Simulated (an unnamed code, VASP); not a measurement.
**LiTaO3 in two plane-wave programs**

Wanted: the spread between two codes on one cell, functional and k mesh.

Calculated with the unnamed code; plane waves, with VASP 6.6.1 beside it; band structure at LDA.

## (1) The starting structure

It takes space group R3c (No. 161, trigonal). The conventional cell has a = 5.154 Å, b = 5.154 Å, c = 13.783 Å, α = 90.00°, β = 90.00°, γ = 120.00°. Li has 6 O at 2.04 to 2.31 Å nearest. Nearest to Ta lie 6 O at 1.91 to 2.07 Å. Nearest to O lie 2 Ta at 1.91 to 2.07 Å and 2 Li at 2.04 to 2.31 Å. Farther neighbours and most contacts between anions are not listed.

As a file:

```xyz
10
Lattice="2.5770 1.4878 4.5943 -2.5770 1.4878 4.5943 0.0000 -2.9757 4.5943" Properties=species:S:1:pos:R:3 pbc="T T T"
Li    0.0000    0.0000    3.8703
Li    0.0000    0.0000   10.7618
Ta    0.0000    0.0000    0.0124
Ta    0.0000    0.0000    6.9039
O    -0.6299   -1.4430    5.5564
O     1.5647    0.1760    5.5564
O    -0.9348    1.2670    5.5564
O    -1.6422   -0.2208    7.8536
O     0.6299    1.5326    7.8536
O     1.0123   -1.3118    7.8536
```

## (2) VASP: band structure, LDA

Levels along a path test the potential and the projectors away from the mesh points.

Lines of VASP's logs that name or quote its potential files are left out.

File INCAR:

```
SYSTEM = LiTaO3
PREC = Accurate
ENCUT = 440
EDIFF = 1E-08
NELM = 100
ISMEAR = 0
SIGMA = 0.01
LREAL = .FALSE.
ALGO = Normal
GGA = CA
NBANDS = 42
LASPH = .TRUE.
LORBIT = 11
LWAVE = .TRUE.
LCHARG = .FALSE.
KPAR = 8
```

File POSCAR:

```
LiTaO3
1.0
    2.5770000000      1.4878316437      4.5943333333
   -2.5770000000      1.4878316437      4.5943333333
    0.0000000000     -2.9756632874      4.5943333333
Li Ta O
2 2 6
Direct
    0.2808000000      0.2808000000      0.2808000000
    0.7808000000      0.7808000000      0.7808000000
    0.0009000000      0.0009000000      0.0009000000
    0.5009000000      0.5009000000      0.5009000000
    0.1192700000      0.3637000000      0.7264300000
    0.7264300000      0.1192700000      0.3637000000
    0.3637000000      0.7264300000      0.1192700000
    0.2264300000      0.8637000000      0.6192700000
    0.8637000000      0.6192700000      0.2264300000
    0.6192700000      0.2264300000      0.8637000000
```

File KPOINTS:

```
Automatic mesh
0
Gamma
6 6 6
0 0 0
```

File KPOINTS_OPT:

```
Line mode
8
Line-mode
Reciprocal
  0.00000000   0.00000000   0.00000000 GAMMA
  0.50000000   0.00000000   0.00000000 L

  0.50000000   0.00000000   0.00000000 L
  0.50000000   0.23658182  -0.23658182 B1

  0.76341818   0.50000000   0.23658182 B
  0.50000000   0.50000000   0.50000000 Z

  0.50000000   0.50000000   0.50000000 Z
  0.00000000   0.00000000   0.00000000 GAMMA

  0.00000000   0.00000000   0.00000000 GAMMA
  0.36829091   0.00000000  -0.36829091 X

  0.63170909   0.36829091   0.00000000 Q
  0.50000000   0.50000000   0.00000000 F

  0.50000000   0.50000000   0.00000000 F
  0.63170909   0.63170909   0.23658182 P1

  0.63170909   0.63170909   0.23658182 P1
  0.50000000   0.50000000   0.50000000 Z

  0.50000000   0.00000000   0.00000000 L
  0.76341818   0.36829091   0.36829091 P
```

Potentials, in the order of the species: Li_GW, Ta_sv_GW and O_GW (LDA family, release 64).

Launch:

```
mpirun -np 8 vasp_std
```

Numbers of over 12 decimals in the logs are rounded to 6 here.

Output:

```text
[banner, memory and clock lines left out]
running    8 mpi-ranks, on    1 nodes
 distrk:  each k-point on    1 cores,    8 groups
 distr:  one band on    1 cores,    1 groups

 POSCAR found type information on POSCAR LiTaO
 POSCAR found :  3 types and      10 ions
|                                                                             |
|           W    W    AA    RRRRR   N    N  II  N    N   GGGG   !!!           |
|           W    W   A  A   R    R  NN   N  II  NN   N  G    G  !!!           |
|           W    W  A    A  R    R  N N  N  II  N N  N  G       !!!           |
|           W WW W  AAAAAA  RRRRR   N  N N  II  N  N N  G  GGG   !            |
|           WW  WW  A    A  R   R   N   NN  II  N   NN  G    G                |
|           W    W  A    A  R    R  N    N  II  N    N   GGGG   !!!           |
|                                                                             |
|     For optimal performance we recommend to set                             |
|       NCORE = 2 up to number-of-cores-per-socket                            |
|     NCORE specifies how many cores store one orbital (NPAR=cpu/NCORE).      |
|     This setting can greatly improve the performance of VASP for DFT.       |
|     The default, NCORE=1 might be grossly inefficient on modern             |
|     multi-core architectures or massively parallel machines. Do your        |
|     Unfortunately you need to use the default for GW and RPA                |
|     calculations (for HF NCORE is supported but not extensively tested      |
|     yet).                                                                   |
|                                                                             |

 LDA part: xc-table for (Slater(with rela. corr.)+CA(PZ))
 , standard interpolation
 POSCAR, INCAR and KPOINTS ok, starting setup
 FFT: planning ... GRIDC
 FFT: planning ... GRID_SOFT
 FFT: planning ... GRID
 WAVECAR not read
 entering main loop
       N       E                     dE             d eps       ncg     rms          rms(c)
DAV:   1     0.632772506673E+03    0.63277E+03   -0.32580E+04  2696   0.135E+03
DAV:   2    -0.691747828912E+02   -0.70195E+03   -0.66314E+03  3962   0.574E+02
DAV:   3    -0.115283617129E+03   -0.46109E+02   -0.45530E+02  3416   0.135E+02
DAV:   4    -0.117217588942E+03   -0.19340E+01   -0.19275E+01  3920   0.286E+01
DAV:   5    -0.117279441565E+03   -0.61853E-01   -0.61821E-01  3640   0.416E+00    0.819E+01
DAV:   6    -0.977739730382E+02    0.19505E+02   -0.81682E+01  4248   0.631E+01    0.135E+02
DAV:   7    -0.983598799658E+02   -0.58591E+00   -0.37784E+00  3472   0.107E+01    0.110E+02
DAV:   8    -0.976972188171E+02    0.66266E+00   -0.45441E+00  4096   0.158E+01    0.117E+02
DAV:   9    -0.974638296816E+02    0.23339E+00   -0.27703E+00  4056   0.110E+01    0.293E+02
DAV:  10    -0.979918483615E+02   -0.52802E+00   -0.70955E-01  4054   0.619E+00    0.388E+02
DAV:  11    -0.974278583216E+02    0.56399E+00   -0.30760E-01  4046   0.403E+00    0.251E+02
DAV:  12    -0.970311660985E+02    0.39669E+00   -0.80589E-01  4036   0.603E+00    0.925E+01
DAV:  13    -0.969862330320E+02    0.44933E-01   -0.14270E-01  4306   0.237E+00    0.733E+00
DAV:  14    -0.969854881467E+02    0.74489E-03   -0.11240E-02  4192   0.589E-01    0.130E+01
DAV:  15    -0.969846167210E+02    0.87143E-03   -0.22837E-03  4078   0.377E-01    0.633E+00
DAV:  16    -0.969844903460E+02    0.12637E-03   -0.78804E-04  4020   0.199E-01    0.536E-02
DAV:  17    -0.969844902738E+02    0.72148E-07   -0.20362E-05  3790   0.297E-02    0.774E-01
DAV:  18    -0.969844858021E+02    0.44718E-05   -0.12914E-05  4024   0.252E-02    0.221E-01
DAV:  19    -0.969844857748E+02    0.27308E-07   -0.60746E-07  3848   0.544E-03    0.553E-02
DAV:  20    -0.969844858078E+02   -0.33058E-07   -0.85819E-08  3512   0.205E-03    0.141E-02
DAV:  21    -0.969844858109E+02   -0.30668E-08   -0.65038E-09  2284   0.558E-04
   1 F= -.96984486E+02 E0= -.96984486E+02  d E =-.112806-115
 Start KPOINTS_OPT (optional k-point list driver)
k-point batch [1-32\72]
       N       E                     dE             ncg
DAV:   1    -0.721272694397E+03   -0.35806E+05     2704
DAV:   2    -0.224303234068E+05   -0.21709E+05     3940
DAV:   3    -0.239700918587E+05   -0.15398E+04     3592
DAV:   4    -0.240419398681E+05   -0.71848E+02     4200
DAV:   5    -0.240434955747E+05   -0.15557E+01     3704
DAV:   6    -0.240435276695E+05   -0.32095E-01     3808
DAV:   7    -0.240435284518E+05   -0.78232E-03     3928
DAV:   8    -0.240435284699E+05   -0.18090E-04     3920
DAV:   9    -0.240435284705E+05   -0.57158E-06     3404
DAV:  10    -0.240435284705E+05   -0.11161E-07     2368
DAV:  11    -0.240435284705E+05   -0.50204E-08     2296
[...]
k-point batch [65-72\72]
       N       E                     dE             ncg
DAV:   1     0.365455870112E+05   -0.12623E+05      672
DAV:   2     0.311643658591E+05   -0.53812E+04     1002
DAV:   3     0.308019500296E+05   -0.36242E+03      912
DAV:   4     0.307851985932E+05   -0.16751E+02     1048
DAV:   5     0.307849032668E+05   -0.29533E+00      920
DAV:   6     0.307848962550E+05   -0.70118E-02      952
DAV:   7     0.307848960665E+05   -0.18852E-03      976
DAV:   8     0.307848960616E+05   -0.49662E-05      944
DAV:   9     0.307848960614E+05   -0.14453E-06      864
DAV:  10     0.307848960614E+05   -0.50823E-08      584
 writing wavefunctions
```

OUTCAR, selected parts (step 2):

```text
ion  position               nearest neighbor table
   1  0.281  0.281  0.281-   8 2.04  10 2.04   9 2.04   5 2.31   7 2.31   6 2.31   4 3.03   3 3.07
                             3 3.07   3 3.07
   2  0.781  0.781  0.781-   7 2.04   6 2.04   5 2.04   9 2.31   8 2.31  10 2.31   3 3.03   4 3.07
                             4 3.07   4 3.07
   3  0.001  0.001  0.001-   5 1.91   6 1.91   7 1.91   9 2.07   8 2.07  10 2.07   2 3.03   1 3.07
                             1 3.07   1 3.07
   4  0.501  0.501  0.501-   9 1.91  10 1.91   8 1.91   5 2.07   7 2.07   6 2.07   1 3.03   2 3.07
                             2 3.07   2 3.07
   5  0.119  0.364  0.726-   3 1.91   2 2.04   4 2.07   1 2.31
   6  0.726  0.119  0.364-   3 1.91   2 2.04   4 2.07   1 2.31
   7  0.364  0.726  0.119-   3 1.91   2 2.04   4 2.07   1 2.31
   8  0.226  0.864  0.619-   4 1.91   1 2.04   3 2.07   2 2.31
   9  0.864  0.619  0.226-   4 1.91   1 2.04   3 2.07   2 2.31
  10  0.619  0.226  0.864-   4 1.91   1 2.04   3 2.07   2 2.31

  LATTYP: Found a trigonal (rhomboedric) cell.
 ALAT       =     5.4737985693
 COS(alpha) =     0.5567168643

 Subroutine GETGRP returns: Found  6 space group operations
 (whereof  3 operations were pure point group operations)

The static configuration has the point symmetry C_3 .
 The point group associated with its full space group is C_3v.

 Found     32 irreducible k-points:

   k-points           NKPTS =     32   k-points in BZ     NKDIM =     32   number of bands    NBANDS=     42

   dimension x,y,z NGX =    40 NGY =   40 NGZ =   40
   dimension x,y,z NGXF=    80 NGYF=   80 NGZF=   80

   ENCUT  =  440.0 eV  32.34 Ry    5.69 a.u.   9.36  9.36  9.36*2*pi/ulx,y,z

   NELECT =      64.0000    total number of electrons

 k-points in reciprocal lattice and weights: Automatic mesh
   0.00000000  0.00000000  0.00000000       0.005
   0.16666667  0.00000000 -0.00000000       0.028
   0.33333333  0.00000000 -0.00000000       0.028
   0.50000000  0.00000000  0.00000000       0.014
   0.16666667  0.16666667 -0.00000000       0.028
   0.33333333  0.16666667  0.00000000       0.056
   0.50000000  0.16666667 -0.00000000       0.056
  -0.33333333  0.16666667  0.00000000       0.056
  -0.16666667  0.16666667  0.00000000       0.028
[...]
-0.33333333  0.50000000  0.33333333       0.028
   0.50000000  0.50000000  0.50000000       0.005

 average (electrostatic) potential at core
       1 -11.0771       2 -11.0771       3 -88.7573       4 -88.7573       5 -71.2802
       6 -71.2802       7 -71.2802       8 -71.2802       9 -71.2802      10 -71.2802

 E-fermi :   3.0382

 k-point     1 :       0.0000    0.0000    0.0000
  band No.  band energies     occupation
    ...
     28       2.3856      2.00000
     29       2.3856      2.00000
     30       2.5013      2.00000
     31       2.8562      2.00000
     32       2.8562      2.00000
     33       6.6439      0.00000
     34       6.6439      0.00000
     35       6.9981      0.00000
     36       8.7373      0.00000
     37       8.7373      0.00000
    ...

 k-point     2 :       0.1667    0.0000   -0.0000
  band No.  band energies     occupation
    ...
     28       2.3210      2.00000
     29       2.4945      2.00000
     30       2.5548      2.00000
     31       2.7252      2.00000
     32       2.7955      2.00000
     33       6.7782      0.00000
     34       6.8018      0.00000
     35       7.1488      0.00000
     36       8.7480      0.00000
     37       8.8294      0.00000
    ...

 k-point     3 :       0.3333    0.0000   -0.0000
  band No.  band energies     occupation
    ...
     28       2.3983      2.00000
     29       2.4446      2.00000
     30       2.5402      2.00000
     31       2.6675      2.00000
     32       2.7743      2.00000
     33       7.0781      0.00000
     34       7.2053      0.00000
     35       7.6603      0.00000
     36       8.3868      0.00000
     37       8.7040      0.00000
    ...

  Total       -5.9518329     -5.9518329     -5.8453030      0.0000000     -0.0000000     -0.0000000
  in kB      -90.2234337    -90.2234337    -88.6085544      0.0000000     -0.0000000     -0.0000000
  external PRESSURE =     -89.6851406 kB  Pullay stress =       0.0000000 kB

  energy-cutoff  :      440.00
  volume of cell :      105.69
      direct lattice vectors                 reciprocal lattice vectors
     2.577000000  1.487831644  4.594333333     0.194024059  0.112019843  0.072553145
    -2.577000000  1.487831644  4.594333333    -0.194024059  0.112019843  0.072553145
     0.000000000 -2.975663287  4.594333333     0.000000000 -0.224039685  0.072553145

 POSITION                                       TOTAL-FORCE (eV/Angst)
 -----------------------------------------------------------------------------------
      0.00000      0.00000      3.87027         0.000000     -0.000000      0.062246
      0.00000      0.00000     10.76177         0.000000     -0.000000      0.062246
      0.00000      0.00000      0.01240         0.000000     -0.000000     -0.235892
      0.00000      0.00000      6.90390         0.000000      0.000000     -0.235892
     -0.62990     -1.44303      5.55639         0.043030      0.044697      0.057882
      1.56465      0.17601      5.55639        -0.060223      0.014917      0.057882
     -0.93476      1.26702      5.55639         0.017193     -0.059614      0.057882
     -1.64224     -0.22081      7.85355        -0.017193     -0.059614      0.057882
      0.62990      1.53263      7.85355        -0.043030      0.044697      0.057882
      1.01235     -1.31182      7.85355         0.060223      0.014917      0.057882
 -----------------------------------------------------------------------------------
    total drift:                                0.000000      0.000000      0.000514

  FREE ENERGIE OF THE ION-ELECTRON SYSTEM (eV)
  ---------------------------------------------------
  free  energy   TOTEN  =       -96.9844858109 eV

  energy  without entropy=      -96.9844858109  energy(sigma->0) =      -96.98448581

 total charge
# of ion       s       p       d       f       tot
--------------------------------------------------
    1        0.110   0.171   0.000   0.000   0.281
    2        0.110   0.171   0.000   0.000   0.281
    3        3.467   6.107   2.080   0.257  11.911
    4        3.467   6.107   2.080   0.257  11.911
    5        1.534   3.473   0.000   0.000   5.007
    6        1.534   3.473   0.000   0.000   5.007
    7        1.534   3.473   0.000   0.000   5.007
    8        1.534   3.473   0.000   0.000   5.007
    9        1.534   3.473   0.000   0.000   5.007
   10        1.534   3.473   0.000   0.000   5.007
--------------------------------------------------
tot         16.359  33.393   4.160   0.514  54.426

[... 3 further parts left out ...]
```

The run ends at a pressure of -8.97 GPa, with forces up to 0.24 eV/Å.

(Continued in part 2 of 2.)

[Lines on the potential files, build, host, timing and source positions are cut from VASP's logs without a mark.]

[Logs are printed without paths, hosts, clocks, repeated set-up lines and the standing remarks that a program may print on its own settings, such as how far it seeks lower states.]

[Hosts, paths, dates, database ids (printed as entryN), source tags and the programs' standing remarks are cut or masked in the printed files.]
